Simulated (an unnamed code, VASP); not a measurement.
**Cross-check of CsH between VASP and the unnamed code**

Wanted: the spread between two codes on one cell, functional and k mesh. The cell comes out of the VASP series on this material, whose earlier steps may have relaxed, scaled or displaced it; both programs get it as it stands.

Method: plane waves, with VASP 6.6.1 beside it; zone-centre phonons at LDA and band structure at HSE06, in the unnamed code.

## Step 1: Starting point

The structure is cubic, space group Pm-3m (No. 221). The conventional cell has a = 3.818 Å, b = 3.818 Å, c = 3.818 Å, α = 90.00°, β = 90.00°, γ = 90.00°. Cs has 8 H at 3.31 Å nearest. Nearest to H lie 8 Cs at 3.31 Å. Farther neighbours are not listed.

Structure file:

```xyz
2
Lattice="3.8184 0.0000 0.0000 0.0000 3.8184 0.0000 0.0000 0.0000 3.8184" Properties=species:S:1:pos:R:3 pbc="T T T"
Cs    0.0000    0.0000    0.0000
H     1.9092    1.9092    1.9092
```

## Step 2: VASP: zone-centre phonons, LDA

Second derivatives magnify differences that forces hide, and they need a tight electronic threshold.

Lines of VASP's logs that name or quote its potential files are left out.

Input file INCAR:

```
SYSTEM = CsH
PREC = Accurate
ENCUT = 400
EDIFF = 1E-08
NELM = 100
ISMEAR = 0
SIGMA = 0.02
LREAL = .FALSE.
ALGO = Normal
GGA = CA
NBANDS = 11
LORBIT = 11
LWAVE = .FALSE.
LCHARG = .FALSE.
KPAR = 4
IBRION = 8
LEPSILON = .TRUE.
```

Input file POSCAR:

```
CsH
1.0
    3.8184090000      0.0000000000      0.0000000000
    0.0000000000      3.8184090000      0.0000000000
    0.0000000000      0.0000000000      3.8184090000
Cs H
1 1
Direct
    0.0000000000      0.0000000000      0.0000000000
    0.5000000000      0.5000000000      0.5000000000
```

Input file KPOINTS:

```
Automatic mesh
0
Gamma
10 10 10
0 0 0
```

Potentials, in the order of the species: Cs_sv and H (LDA family, release 64).

Command:

```bash
$ mpirun -np 4 vasp_std
```

Numbers of over 12 decimals in the logs are rounded to 6 here.

What it wrote:

```text
[banner, memory and clock lines left out]
running    4 mpi-ranks, on    1 nodes
 distrk:  each k-point on    1 cores,    4 groups
 distr:  one band on    1 cores,    1 groups

 POSCAR found type information on POSCAR CsH
 POSCAR found :  2 types and       2 ions
 LDA part: xc-table for (Slater(with rela. corr.)+CA(PZ))
 , standard interpolation
 POSCAR, INCAR and KPOINTS ok, starting setup
 FFT: planning ... GRIDC
 FFT: planning ... GRID_SOFT
 FFT: planning ... GRID
 WAVECAR not read
 entering main loop
       N       E                     dE             d eps       ncg     rms          rms(c)
DAV:   1     0.368367076695E+02    0.36837E+02   -0.37331E+03  1232   0.633E+02
DAV:   2    -0.304175842548E+01   -0.39878E+02   -0.38364E+02  1531   0.113E+02
DAV:   3    -0.558166821359E+01   -0.25399E+01   -0.25365E+01  1475   0.304E+01
DAV:   4    -0.559732828950E+01   -0.15660E-01   -0.15659E-01  1379   0.287E+00
DAV:   5    -0.559738612205E+01   -0.57833E-04   -0.57832E-04  1470   0.180E-01    0.323E+00
DAV:   6    -0.502588591765E+01    0.57150E+00   -0.59033E-01  1360   0.289E+00    0.130E+00
DAV:   7    -0.490087786438E+01    0.12501E+00   -0.49702E-01  1373   0.252E+00    0.503E-01
DAV:   8    -0.490732400784E+01   -0.64461E-02   -0.45737E-02  1325   0.887E-01    0.235E-01
DAV:   9    -0.490357075619E+01    0.37533E-02   -0.72830E-03  1361   0.329E-01    0.359E-02
DAV:  10    -0.490361584092E+01   -0.45085E-04   -0.82960E-04  1331   0.115E-01    0.187E-02
DAV:  11    -0.490361660120E+01   -0.76028E-06   -0.20597E-05  1325   0.174E-02    0.684E-03
DAV:  12    -0.490361524809E+01    0.13531E-05   -0.47892E-06  1435   0.876E-03    0.274E-03
DAV:  13    -0.490361527804E+01   -0.29947E-07   -0.34177E-07  1352   0.267E-03    0.141E-03
DAV:  14    -0.490361526607E+01    0.11969E-07   -0.35676E-08  1328   0.833E-04    0.444E-04
DAV:  15    -0.490361526673E+01   -0.66757E-09   -0.68936E-09   854   0.356E-04
   1 F= -.49036153E+01 E0= -.49036153E+01  d E =-.284450E-31
 Linear response reoptimize wavefunctions to high precision
DAV:   1    -0.490361526673E+01    0.95497E-11   -0.40498E-10   859   0.107E-04
 Linear response G [H, r] |phi>, progress :
  Direction:   1
       N       E                     dE             d eps       ncg     rms
RMM:   1    -0.395586629984E+02   -0.39559E+02    0.20252E+02  2564   0.555E+01
RMM:   2    -0.409633582424E+02   -0.14047E+01   -0.15438E+00  2075   0.762E+00
RMM:   3    -0.409728494559E+02   -0.94912E-02   -0.61235E-02  2134   0.106E+00
RMM:   4    -0.409731662774E+02   -0.31682E-03   -0.35056E-03  2247   0.214E-01
RMM:   5    -0.409731902978E+02   -0.24020E-04   -0.22106E-04  2264   0.427E-02
RMM:   6    -0.409731903959E+02   -0.98113E-07   -0.10946E-05  2061   0.853E-03
RMM:   7    -0.409731903665E+02    0.29375E-07   -0.99512E-07  1912   0.202E-03
RMM:   8    -0.409731903646E+02    0.18887E-08   -0.83796E-08  1816   0.435E-04
 Linear response G [H, r] |phi>, progress :
  Direction:   2
       N       E                     dE             d eps       ncg     rms
RMM:   1    -0.415602413181E+02   -0.41560E+02    0.17310E+02  2517   0.550E+01
RMM:   2    -0.432889947129E+02   -0.17288E+01   -0.16935E+00  2074   0.864E+00
RMM:   3    -0.433192784256E+02   -0.30284E-01   -0.33929E-02  2184   0.980E-01
RMM:   4    -0.433198998320E+02   -0.62141E-03   -0.22201E-03  2308   0.217E-01
RMM:   5    -0.433199604847E+02   -0.60653E-04   -0.70481E-05  2317   0.345E-02
RMM:   6    -0.433199616371E+02   -0.11524E-05   -0.27022E-06  2201   0.660E-03
RMM:   7    -0.433199616849E+02   -0.47791E-07   -0.89156E-08  1930   0.119E-03
RMM:   8    -0.433199616861E+02   -0.11837E-08    0.24820E-08  1875   0.267E-04
 Linear response G [H, r] |phi>, progress :
  Direction:   3
       N       E                     dE             d eps       ncg     rms
RMM:   1    -0.441773529270E+02   -0.44177E+02    0.89716E+01  2432   0.507E+01
RMM:   2    -0.461016698355E+02   -0.19243E+01   -0.12449E+00  2052   0.764E+00
RMM:   3    -0.461451006613E+02   -0.43431E-01   -0.19768E-02  2147   0.806E-01
RMM:   4    -0.461455008994E+02   -0.40024E-03   -0.12353E-03  2214   0.156E-01
RMM:   5    -0.461455365602E+02   -0.35661E-04   -0.43381E-05  2183   0.258E-02
RMM:   6    -0.461455373516E+02   -0.79138E-06   -0.16539E-06  2032   0.529E-03
RMM:   7    -0.461455373999E+02   -0.48336E-07   -0.61754E-08  1699   0.956E-04
RMM:   8    -0.461455374011E+02   -0.11752E-08   -0.59690E-10  1670   0.209E-04
 Linear response to external field (no local field effect), progress :
  Direction:   1
       N       E                     dE             d eps       ncg     rms          rms(c)
RMM:   1    -0.547155418137E+00   -0.54716E+00   -0.15846E+00  2824   0.264E+00
RMM:   2    -0.545395675842E+00    0.17597E-02   -0.14683E-02  2036   0.462E-01
RMM:   3    -0.545357446398E+00    0.38229E-04   -0.10019E-03  2006   0.651E-02
RMM:   4    -0.545366309401E+00   -0.88630E-05   -0.40618E-05  2090   0.101E-02
RMM:   5    -0.545366530589E+00   -0.22119E-06   -0.13423E-06  1740   0.181E-03
RMM:   6    -0.545366525137E+00    0.54522E-08   -0.95986E-08  1409   0.431E-04
 change of polarisation eV/A/(eV/A) component  1 :     1.091     0.225    -0.009
 dielectric tensor                  component  1 :     4.545     0.731    -0.030
 Linear response to external field (no local field effect), progress :
  Direction:   2
[...]
RMM:   1    -0.481517029752E+00   -0.48152E+00   -0.12403E+00  6177   0.258E+00
RMM:   2    -0.478515129852E+00    0.30019E-02   -0.10821E-02  4530   0.423E-01    0.934E-01
RMM:   3    -0.457100646955E+00    0.21414E-01   -0.23271E-02  4384   0.778E-01    0.505E-01
RMM:   4    -0.476704293851E+00   -0.19604E-01   -0.18658E-02  4401   0.706E-01    0.123E-01
RMM:   5    -0.488109358278E+00   -0.11405E-01   -0.10288E-03  4369   0.177E-01    0.170E-02
RMM:   6    -0.488270844029E+00   -0.16149E-03   -0.16785E-05  4726   0.212E-02    0.803E-03
RMM:   7    -0.488756989992E+00   -0.48615E-03   -0.18757E-06  4601   0.804E-03    0.698E-04
RMM:   8    -0.488781085079E+00   -0.24095E-04   -0.65965E-08  4841   0.100E-03    0.337E-04
RMM:   9    -0.488771722657E+00    0.93624E-05   -0.64127E-09  4936   0.503E-04    0.503E-05
RMM:  10    -0.488770647184E+00    0.10755E-05   -0.70673E-10  3707   0.633E-05    0.209E-05
RMM:  11    -0.488770306129E+00    0.34105E-06    0.23084E-09  3316   0.604E-05    0.582E-06
 change of polarisation eV/A/(eV/A) component  1 :     0.882     0.059    -0.066
 dielectric tensor                  component  1 :     3.868     0.190    -0.216
 Linear response to external field, progress :
  Direction:   2
       N       E                     dE             d eps       ncg     rms          rms(c)
RMM:   1    -0.481515519875E+00   -0.48152E+00   -0.12403E+00  6181   0.258E+00
RMM:   2    -0.478515160415E+00    0.30004E-02   -0.10822E-02  4530   0.424E-01    0.934E-01
RMM:   3    -0.457100549912E+00    0.21415E-01   -0.23271E-02  4385   0.778E-01    0.505E-01
RMM:   4    -0.476704078871E+00   -0.19604E-01   -0.18657E-02  4400   0.706E-01    0.123E-01
RMM:   5    -0.488109421548E+00   -0.11405E-01   -0.10288E-03  4363   0.177E-01    0.170E-02
RMM:   6    -0.488270787614E+00   -0.16137E-03   -0.16782E-05  4721   0.212E-02    0.803E-03
RMM:   7    -0.488756967891E+00   -0.48618E-03   -0.18761E-06  4594   0.804E-03    0.698E-04
RMM:   8    -0.488781069876E+00   -0.24102E-04   -0.65951E-08  4814   0.100E-03    0.337E-04
RMM:   9    -0.488771700658E+00    0.93692E-05   -0.66114E-09  4950   0.503E-04    0.503E-05
RMM:  10    -0.488770621153E+00    0.10795E-05    0.27251E-10  3700   0.634E-05    0.210E-05
RMM:  11    -0.488770281961E+00    0.33919E-06    0.15574E-08  3323   0.607E-05    0.597E-06
 change of polarisation eV/A/(eV/A) component  2 :     0.058     0.882    -0.066
 dielectric tensor                  component  2 :     0.189     3.868    -0.215
 Linear response to external field, progress :
  Direction:   3
       N       E                     dE             d eps       ncg     rms          rms(c)
RMM:   1    -0.481515363571E+00   -0.48152E+00   -0.12403E+00  6182   0.258E+00
RMM:   2    -0.478515091894E+00    0.30003E-02   -0.10821E-02  4529   0.423E-01    0.934E-01
RMM:   3    -0.457100598996E+00    0.21414E-01   -0.23271E-02  4383   0.778E-01    0.505E-01
RMM:   4    -0.476704213083E+00   -0.19604E-01   -0.18658E-02  4404   0.706E-01    0.123E-01
RMM:   5    -0.488109339803E+00   -0.11405E-01   -0.10288E-03  4369   0.177E-01    0.170E-02
RMM:   6    -0.488270805326E+00   -0.16147E-03   -0.16784E-05  4729   0.212E-02    0.803E-03
RMM:   7    -0.488756951660E+00   -0.48615E-03   -0.18764E-06  4593   0.804E-03    0.698E-04
RMM:   8    -0.488781062806E+00   -0.24111E-04   -0.66469E-08  4826   0.100E-03    0.337E-04
RMM:   9    -0.488771697635E+00    0.93652E-05   -0.81502E-09  4943   0.503E-04    0.502E-05
RMM:  10    -0.488770620741E+00    0.10769E-05   -0.79624E-10  3695   0.632E-05    0.210E-05
RMM:  11    -0.488770282986E+00    0.33775E-06    0.96043E-09  3278   0.605E-05    0.587E-06
 change of polarisation eV/A/(eV/A) component  3 :     0.006    -0.014     0.882
 dielectric tensor                  component  3 :     0.020    -0.045     3.868
 Linear response DOF=           2
 Linear response progress:
  Degree of freedom:   1/  2
       N       E                     dE             d eps       ncg     rms          rms(c)
RMM:   1    -0.165789864273E+00   -0.16579E+00    0.11131E-01  4743   0.193E+00
RMM:   2    -0.167907079005E+00   -0.21172E-02   -0.18639E-03  4367   0.288E-01    0.131E-02
RMM:   3    -0.167872168589E+00    0.34910E-04   -0.31641E-05  4824   0.366E-02    0.562E-03
RMM:   4    -0.167814438286E+00    0.57730E-04   -0.39838E-06  4803   0.124E-02    0.184E-03
RMM:   5    -0.167802999171E+00    0.11439E-04   -0.11362E-07  4864   0.212E-03    0.485E-04
RMM:   6    -0.167800865180E+00    0.21340E-05   -0.84059E-09  4932   0.590E-04    0.794E-05
RMM:   7    -0.167800415230E+00    0.44995E-06   -0.22858E-10  4894   0.741E-05    0.150E-05
RMM:   8    -0.167800303154E+00    0.11208E-06   -0.30216E-11  5127   0.210E-05    0.491E-06
RMM:   9    -0.167800347503E+00   -0.44349E-07    0.13736E-11  4873   0.407E-06    0.492E-07
RMM:  10    -0.167800339616E+00    0.78867E-08    0.60880E-11  3709   0.122E-06    0.170E-07
 first order change of Fermi-energy   0.57510E-03
 force on displaced ion       1 direction 1 :  -0.305  -0.000   0.000
 Born effective charge ion    1 direction 1 :   1.165   0.000   0.000
 Linear response progress:
  Degree of freedom:   2/  2
       N       E                     dE             d eps       ncg     rms          rms(c)
RMM:   1    -0.148294521197E-01   -0.14829E-01   -0.86141E-03  5298   0.292E-01
RMM:   2    -0.145688165182E-01    0.26064E-03   -0.24150E-04  4484   0.494E-02    0.616E-02
RMM:   3    -0.148499138078E-01   -0.28110E-03   -0.51458E-05  4205   0.243E-02    0.354E-02
RMM:   4    -0.154334890049E-01   -0.58358E-03   -0.69471E-05  4167   0.287E-02    0.286E-03
RMM:   5    -0.154616078584E-01   -0.28119E-04   -0.11443E-06  4547   0.540E-03    0.108E-03
RMM:   6    -0.154467317715E-01    0.14876E-04   -0.33085E-08  4362   0.771E-04    0.299E-04
RMM:   7    -0.154509939177E-01   -0.42621E-05   -0.78870E-09  4587   0.468E-04    0.378E-05
RMM:   8    -0.154510983454E-01   -0.10443E-06   -0.14942E-10  4805   0.642E-05    0.630E-06
RMM:   9    -0.154510609653E-01    0.37380E-07   -0.46476E-12  4762   0.115E-05    0.265E-06
RMM:  10    -0.154510385099E-01    0.22455E-07   -0.21472E-12  4343   0.285E-06    0.327E-07
RMM:  11    -0.154510438670E-01   -0.53571E-08   -0.26003E-12  2770   0.841E-07    0.100E-07
 first order change of Fermi-energy   0.25264E-03
 force on displaced ion       2 direction 1 :  -0.298   0.000  -0.000
 Born effective charge ion    2 direction 1 :  -1.164   0.000   0.000
 Born effective charges drift removed
 Linear response finished
```

OUTCAR, selected parts (step 2):

```text
ion  position               nearest neighbor table
   1  0.000  0.000  0.000-
   2  0.500  0.500  0.500-

  LATTYP: Found a simple cubic cell.
 ALAT       =     3.8184090000

 Subroutine GETGRP returns: Found 48 space group operations
 (whereof 48 operations were pure point group operations)

The static configuration has the point symmetry O_h .

 Found     56 irreducible k-points:

   k-points           NKPTS =     56   k-points in BZ     NKDIM =     56   number of bands    NBANDS=     11

   dimension x,y,z NGX =    28 NGY =   28 NGZ =   28
   dimension x,y,z NGXF=    56 NGYF=   56 NGZF=   56

   ENCUT  =  400.0 eV  29.40 Ry    5.42 a.u.   6.23  6.23  6.23*2*pi/ulx,y,z

   NELECT =      10.0000    total number of electrons

 k-points in reciprocal lattice and weights: Automatic mesh
   0.00000000  0.00000000  0.00000000       0.001
   0.10000000  0.00000000  0.00000000       0.006
   0.20000000  0.00000000  0.00000000       0.006
   0.30000000  0.00000000  0.00000000       0.006
   0.40000000  0.00000000  0.00000000       0.006
   0.50000000  0.00000000  0.00000000       0.003
   0.10000000  0.10000000  0.00000000       0.012
   0.20000000  0.10000000  0.00000000       0.024
   0.30000000  0.10000000  0.00000000       0.024
[...]
0.50000000  0.50000000  0.40000000       0.006
   0.50000000  0.50000000  0.50000000       0.001

 average (electrostatic) potential at core
       1 -49.4730       2 -32.3704

  Total       -0.6890730     -0.6890730     -0.6890730      0.0000000      0.0000000      0.0000000
  in kB      -19.8302634    -19.8302634    -19.8302634      0.0000000      0.0000000      0.0000000
  external PRESSURE =     -19.8302634 kB  Pullay stress =       0.0000000 kB

  energy-cutoff  :      400.00
  volume of cell :       55.67
      direct lattice vectors                 reciprocal lattice vectors
     3.818409000  0.000000000  0.000000000     0.261889179  0.000000000  0.000000000
     0.000000000  3.818409000  0.000000000     0.000000000  0.261889179  0.000000000
     0.000000000  0.000000000  3.818409000     0.000000000  0.000000000  0.261889179

 POSITION                                       TOTAL-FORCE (eV/Angst)
 -----------------------------------------------------------------------------------
      0.00000      0.00000      0.00000         0.000000      0.000000      0.000000
      1.90920      1.90920      1.90920         0.000000      0.000000      0.000000
 -----------------------------------------------------------------------------------
    total drift:                                0.000000      0.000000      0.000000

 MACROSCOPIC STATIC DIELECTRIC TENSOR (including local field effects in DFT)
 ------------------------------------------------------
           3.867929     0.000000     0.000000
          -0.000000     3.867929     0.000000
           0.000000     0.000000     3.867929
 ------------------------------------------------------

 PIEZOELECTRIC TENSOR (including local field effects)  for field in x, y, z        (C/m^2)
          XX          YY          ZZ          XY          YZ          ZX
  --------------------------------------------------------------------------------
  x     0.00000     0.00000     0.00000     0.00000     0.00000     0.00000
  y     0.00000     0.00000     0.00000     0.00000     0.00000     0.00000
  z     0.00000     0.00000     0.00000     0.00000     0.00000     0.00000

 BORN EFFECTIVE CHARGES (including local field effects) (in |e|, cummulative output)
 ---------------------------------------------------------------------------------
 ion    1
    1     1.16450     0.00000     0.00000
    2    -0.00000     1.16450    -0.00000
    3     0.00000     0.00000     1.16450
 ion    2
    1    -1.16450    -0.00000    -0.00000
    2     0.00000    -1.16450     0.00000
    3    -0.00000    -0.00000    -1.16450

 Eigenvectors and eigenvalues of the dynamical matrix
 ----------------------------------------------------

   1 f  =    8.562666 THz    53.800818 2PiTHz  285.619797 cm-1    35.412326 meV
             X         Y         Z           dx          dy          dz
      0.000000  0.000000  0.000000    -0.000000    0.087530   -0.000000
      1.909204  1.909204  1.909204    -0.000000   -0.996162    0.000000

   2 f  =    8.562666 THz    53.800818 2PiTHz  285.619797 cm-1    35.412326 meV
             X         Y         Z           dx          dy          dz
      0.000000  0.000000  0.000000    -0.000000   -0.000000   -0.087530
      1.909204  1.909204  1.909204     0.000000    0.000000    0.996162

   3 f  =    8.562666 THz    53.800818 2PiTHz  285.619797 cm-1    35.412326 meV
             X         Y         Z           dx          dy          dz
      0.000000  0.000000  0.000000     0.087530   -0.000000   -0.000000
      1.909204  1.909204  1.909204    -0.996162    0.000000    0.000000

   4 f/i=    0.009550 THz     0.060002 2PiTHz    0.318540 cm-1     0.039494 meV
             X         Y         Z           dx          dy          dz
      0.000000  0.000000  0.000000    -0.000000   -0.000000   -0.996162
      1.909204  1.909204  1.909204     0.000000    0.000000   -0.087530

   5 f/i=    0.009550 THz     0.060002 2PiTHz    0.318540 cm-1     0.039494 meV
             X         Y         Z           dx          dy          dz
      0.000000  0.000000  0.000000     0.000000   -0.996162    0.000000
      1.909204  1.909204  1.909204     0.000000   -0.087530    0.000000

   6 f/i=    0.009550 THz     0.060002 2PiTHz    0.318540 cm-1     0.039494 meV
             X         Y         Z           dx          dy          dz
      0.000000  0.000000  0.000000    -0.996162   -0.000000   -0.000000
      1.909204  1.909204  1.909204    -0.087530    0.000000    0.000000

 MACROSCOPIC STATIC DIELECTRIC TENSOR IONIC CONTRIBUTION
 ------------------------------------------------------
          14.614900    -0.000000     0.000000
          -0.000000    14.614900     0.000000
           0.000000     0.000000    14.614900
 ------------------------------------------------------

 ELASTIC MODULI CONTR FROM IONIC RELAXATION (kBar)
 Direction    XX          YY          ZZ          XY          YZ          ZX
 --------------------------------------------------------------------------------
 XX           0.0000      0.0000      0.0000      0.0000      0.0000      0.0000
 YY           0.0000      0.0000      0.0000      0.0000      0.0000      0.0000
 ZZ           0.0000      0.0000      0.0000      0.0000      0.0000      0.0000
 XY           0.0000      0.0000      0.0000      0.0000      0.0000      0.0000
 YZ           0.0000      0.0000      0.0000      0.0000      0.0000      0.0000
 ZX           0.0000      0.0000      0.0000      0.0000      0.0000      0.0000
 --------------------------------------------------------------------------------

 PIEZOELECTRIC TENSOR IONIC CONTR  for field in x, y, z        (C/m^2)
          XX          YY          ZZ          XY          YZ          ZX
  --------------------------------------------------------------------------------
  x     0.00000     0.00000     0.00000     0.00000     0.00000     0.00000
  y     0.00000     0.00000     0.00000     0.00000     0.00000     0.00000
  z     0.00000     0.00000     0.00000     0.00000     0.00000     0.00000
```

(Continued in part 2 of 2.)

[Lines on the potential files, build, host, timing and source positions are cut from VASP's logs without a mark.]

[Logs are printed without paths, hosts, clocks, repeated set-up lines and the standing remarks that a program may print on its own settings, such as how far it seeks lower states.]

[Hosts, paths, dates, database ids (printed as entryN), source tags and the programs' standing remarks are cut or masked in the printed files.]
